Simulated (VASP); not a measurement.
# ScZn (Pm-3m) in VASP: a series of runs, part 2 of 2

VASP 6.6.1. The steps go on from the part before.

**4. Electric field gradients, PBEsol (18.42 Å³/atom)**

This run uses another cell than the first one, of 18.42 Å³/atom.

INCAR

```
ALGO = Normal
EDIFF = 1E-8
ENCUT = 520
GGA = PS
ISIF = 2
ISMEAR = -1
LASPH = True
LCHARG = False
LEFG = True
LREAL = False
LWAVE = False
NBANDS = 18
NELM = 100
PREC = Accurate
SIGMA = 0.03
```

KPOINTS

```
k-points
0
Gamma
  10 10 10
```

POSCAR

```
ScZn
1.0
    3.3275161011      0.0000000000      0.0000000000
    0.0000000000      3.3275161011      0.0000000000
    0.0000000000      0.0000000000      3.3275161011
Sc Zn
1 1
Direct
    0.0000000000      0.0000000000      0.0000000000
    0.5000000000      0.5000000000      0.5000000000
```

Potentials or basis: VASP PAW PBE potentials, release 64 (Sc_sv, Zn).

On the command line:

```console
> cat potpaw_PBE.64/Sc_sv/POTCAR potpaw_PBE.64/Zn/POTCAR > POTCAR
> mpirun -np 1 vasp_std > vasp.out
```

OUTCAR:

```text
EDIFF = 1E-8
   ENCUT = 520
   GGA = PS
   ISIF = 2
   ISMEAR = -1
   LASPH = True
   LREAL = False
   NELM = 100
   PREC = Accurate

 ion  position               nearest neighbor table
   1  0.000  0.000  0.000-   2 2.88   2 2.88   2 2.88   2 2.88   2 2.88   2 2.88   2 2.88   2 2.88

   2  0.500  0.500  0.500-   1 2.88   1 2.88   1 2.88   1 2.88   1 2.88   1 2.88   1 2.88   1 2.88

  LATTYP: Found a simple cubic cell.
 ALAT       =     3.3275161011

  Lattice vectors:

 A1 = (   3.3275161011,   0.0000000000,   0.0000000000)
 A2 = (   0.0000000000,   3.3275161011,   0.0000000000)
 A3 = (   0.0000000000,   0.0000000000,   3.3275161011)

Analysis of symmetry for initial positions (statically):
=====================================================================
 Subroutine PRICEL returns:
 Original cell was already a primitive cell.

 Routine SETGRP: Setting up the symmetry group for a
 simple cubic supercell.

 Subroutine GETGRP returns: Found 48 space group operations
 (whereof 48 operations were pure point group operations)
 out of a pool of 48 trial point group operations.

The static configuration has the point symmetry O_h .

Analysis of symmetry for dynamics (positions and initial velocities):
=====================================================================
 Subroutine PRICEL returns:
 Original cell was already a primitive cell.

 Routine SETGRP: Setting up the symmetry group for a
 simple cubic supercell.

 Subroutine GETGRP returns: Found 48 space group operations
 (whereof 48 operations were pure point group operations)
 out of a pool of 48 trial point group operations.

The dynamic configuration has the point symmetry O_h .

 Subroutine INISYM returns: Found 48 space group operations
 (whereof 48 operations are pure point group operations),
 and found     1 'primitive' translations

----------------------------------------------------------------------------------------

                                     Primitive cell

  volume of cell :      36.8435

  direct lattice vectors                    reciprocal lattice vectors
     3.327516101  0.000000000  0.000000000     0.300524466  0.000000000  0.000000000
     0.000000000  3.327516101  0.000000000     0.000000000  0.300524466  0.000000000
     0.000000000  0.000000000  3.327516101     0.000000000  0.000000000  0.300524466

  length of vectors
     3.327516101  3.327516101  3.327516101     0.300524466  0.300524466  0.300524466

  position of ions in fractional coordinates (direct lattice)
     0.000000000  0.000000000  0.000000000
     0.500000000  0.500000000  0.500000000

  ion indices of the primitive-cell ions
   primitive index   ion index
                 1           1
                 2           2

----------------------------------------------------------------------------------------

 KPOINTS: k-points

Automatic generation of k-mesh.
 Grid dimensions read from file:
 generate k-points for:   10   10   10

 Generating k-lattice:

  Cartesian coordinates                     Fractional coordinates (reciprocal lattice)
     0.030052447  0.000000000  0.000000000     0.100000000  0.000000000  0.000000000
[... 63 lines left out ...]
   IBRION =     -1    ionic relax: 0-MD 1-quasi-New 2-CG
   NFREE  =      0    steps in history (QN), initial steepest desc. (CG)
   ISIF   =      2    stress and relaxation
   ISYM   =      2    0-nonsym 1-usesym 2-fastsym
   POTIM  = 0.5000    time-step for ionic-motion
   TEBEG  =    0.0;   TEEND  =   0.0 temperature during run
   PSTRESS=    0.0 pullay stress
   NELECT =      23.0000    total number of electrons
   NUPDOWN=      -1.0000    fix difference up-down
   EMIN   =  10.00;   EMAX   =-10.00  energy-range for DOS
   EFERMI =   0.00;   METHOD = LEGACY
   ISMEAR =    -1;   SIGMA  =   0.03  broadening in eV -4-tet -1-fermi 0-gaus
   EFERMI_NEDOS =   21; number of points for ismear=-14 and -15
   IALGO  =     38    algorithm
   IMIX   =      4    mixing-type and parameters
     AMIX     =   0.40;   BMIX     =  1.00
     AMIX_MAG =   1.60;   BMIX_MAG =  1.00
  volume/ion in A,a.u.               =      18.42       124.32
  Fermi-wavevector in a.u.,A,eV,Ry     =   1.399149  2.644008 26.635006  1.957618
  Thomas-Fermi vector in A             =   2.522237
   LORBIT       =      0    0 simple, 1 ext, 2 COOP (PROOUT), +10 PAW based schemes
   GGA     = PS    functional components
   LHFCALC =     F    Hartree Fock is set to
   AEXX    =    0.0000 exact exchange contribution
   IVDW    =     0    specifies the selected vdW correction
   LEPSILON=     F    determine dielectric tensor
   LRPA    =     F    only Hartree local field effects (RPA)
 non-spin polarized calculation
  energy-cutoff  :      520.00
  volume of cell :       36.84
 maximum number of plane-waves:      1021
 NGX is ok and might be reduce to    28
   NGX = 13   NGY = 13   NGZ = 13

 number of electron      22.9999998 magnetization

 Free energy of the ion-electron system (eV)
  ---------------------------------------------------
  ext. energy  EPLUGINS =         0.00000000
  ---------------------------------------------------
  free energy    TOTEN  =        -8.95897459 eV

  energy without entropy =       -8.95301026  energy(sigma->0) =       -8.95599243

 E-fermi :   3.6501     XC(G=0): -11.0266

 val. band max:        3.6463279458   @ k =   0.5000   0.3000   0.1000
 cond. band min:       3.6631584464   @ k =   0.1000   0.0000   0.0000
 fundamental gap:      0.0168305007
 Fermi energy:         3.6501043792

 k-point     1 :       0.0000    0.0000    0.0000
  band No.  band energies     occupation
      1     -45.7697      2.00000
      2     -24.4037      2.00000
      3     -24.4037      2.00000
      4     -24.4037      2.00000
      5      -4.0527      2.00000
      6      -3.5234      2.00000
[... 481 lines left out ...]
      5      -3.4307      2.00000
      6      -3.3804      2.00000
[... 10 lines left out ...]
     17      10.7192      0.00000
     18      11.1042      0.00000

 [... further k-points ...]
[... 5 lines left out ...]
  --------------------------------------------------------------------------------------
  -------------------------------------------------------------------------------------
  Total       -0.3806065     -0.3806065     -0.3806065      0.0000000      0.0000000     -0.0000000
  in kB      -16.5510778    -16.5510778    -16.5510778      0.0000000      0.0000000     -0.0000000
  external PRESSURE =     -16.5510778 kB  Pullay stress =       0.0000000 kB

 VOLUME and BASIS-vectors are now :
 -----------------------------------------------------------------------------
  energy-cutoff  :      520.00
  volume of cell :       36.84
      direct lattice vectors                 reciprocal lattice vectors
     3.327516101  0.000000000  0.000000000     0.300524466  0.000000000  0.000000000
     0.000000000  3.327516101  0.000000000     0.000000000  0.300524466  0.000000000
     0.000000000  0.000000000  3.327516101     0.000000000  0.000000000  0.300524466

 POSITION                                       TOTAL-FORCE (eV/Angst)
 -----------------------------------------------------------------------------------
      0.00000      0.00000      0.00000         0.000000      0.000000      0.000000
      1.66376      1.66376      1.66376         0.000000      0.000000      0.000000
 -----------------------------------------------------------------------------------
    total drift:                                0.000000      0.000000      0.000000

  FREE ENERGIE OF THE ION-ELECTRON SYSTEM (eV)
  ---------------------------------------------------
  free  energy   TOTEN  =        -8.9589745942 eV

  energy  without entropy=       -8.9530102591  energy(sigma->0) =       -8.95599243

 Electric field gradients (V/A^2)
---------------------------------------------------------------------
 ion       V_xx      V_yy      V_zz      V_xy      V_xz      V_yz
---------------------------------------------------------------------
   1      -0.000    -0.000    -0.000    -0.000     0.000    -0.000
   2       0.000     0.000    -0.000     0.000     0.000     0.000
---------------------------------------------------------------------

 Electric field gradients after diagonalization (V/A^2)
 (convention: |V_zz| > |V_xx| > |V_yy|)
----------------------------------------------------------------------
 ion       V_xx      V_yy      V_zz     asymmetry (V_yy - V_xx)/ V_zz
----------------------------------------------------------------------
   1      -0.000    -0.000    -0.000      -0.019
   2       0.000     0.000    -0.000       0.490
----------------------------------------------------------------------

           NMR quadrupolar parameters

 Cq : quadrupolar parameter    Cq=e*Q*V_zz/h
 eta: asymmetry parameters     (V_yy - V_xx)/ V_zz
 Q  : nuclear electric quadrupole moment in mb (millibarn)
----------------------------------------------------------------------
 ion       Cq(MHz)       eta       Q (mb)
----------------------------------------------------------------------
   1      -0.000      -0.019       1.000
   2      -0.000       0.490       1.000
----------------------------------------------------------------------
```

OSZICAR:

```text
N       E                     dE             d eps       ncg     rms          rms(c)
DAV:   1     0.152579687787E+03    0.15258E+03   -0.10723E+04  2024   0.157E+03
DAV:   2    -0.424712455310E+01   -0.15683E+03   -0.15485E+03  2024   0.389E+02
DAV:   3    -0.101096111174E+02   -0.58625E+01   -0.58237E+01  2676   0.922E+01
DAV:   4    -0.101858589891E+02   -0.76248E-01   -0.76143E-01  2638   0.935E+00
DAV:   5    -0.101880888238E+02   -0.22298E-02   -0.22298E-02  2696   0.152E+00    0.720E+00
DAV:   6    -0.904810917291E+01    0.11400E+01   -0.29420E+00  2622   0.227E+01    0.226E+00
DAV:   7    -0.897170143456E+01    0.76408E-01   -0.38050E-01  2666   0.542E+00    0.858E-01
DAV:   8    -0.896281596406E+01    0.88855E-02   -0.27348E-02  2660   0.238E+00    0.580E-01
DAV:   9    -0.895905867642E+01    0.37573E-02   -0.39222E-03  2132   0.795E-01    0.716E-02
DAV:  10    -0.895899254974E+01    0.66127E-04   -0.10697E-03  2630   0.347E-01    0.316E-02
DAV:  11    -0.895897515659E+01    0.17393E-04   -0.12895E-04  2638   0.109E-01    0.644E-03
DAV:  12    -0.895897457216E+01    0.58443E-06   -0.31618E-06  2644   0.223E-02    0.222E-03
DAV:  13    -0.895897464077E+01   -0.68612E-07   -0.56800E-07  2760   0.771E-03    0.990E-04
DAV:  14    -0.895897459257E+01    0.48198E-07   -0.54090E-08  2148   0.345E-03    0.138E-04
DAV:  15    -0.895897459425E+01   -0.16735E-08   -0.21710E-09  1096   0.470E-04
   1 F= -.89589746E+01 E0= -.89559924E+01  d E =-.596434E-02
```

Run time: 65 s. Hardware: 1 thread of Intel Xeon 8259CL, shared host; peak memory 0.18 GiB.

Results:

```
Free energy                             : -8.9590 eV
Pressure                                : -1.7 GPa
Band gap on the k mesh                  : zero (an odd number of electrons rules out a gap without spin polarisation)
Largest electric field gradient by atom : zero within the noise of the run
```

Caveat: the PAW data sets were made with another functional, which shifts forces and pressure a little.
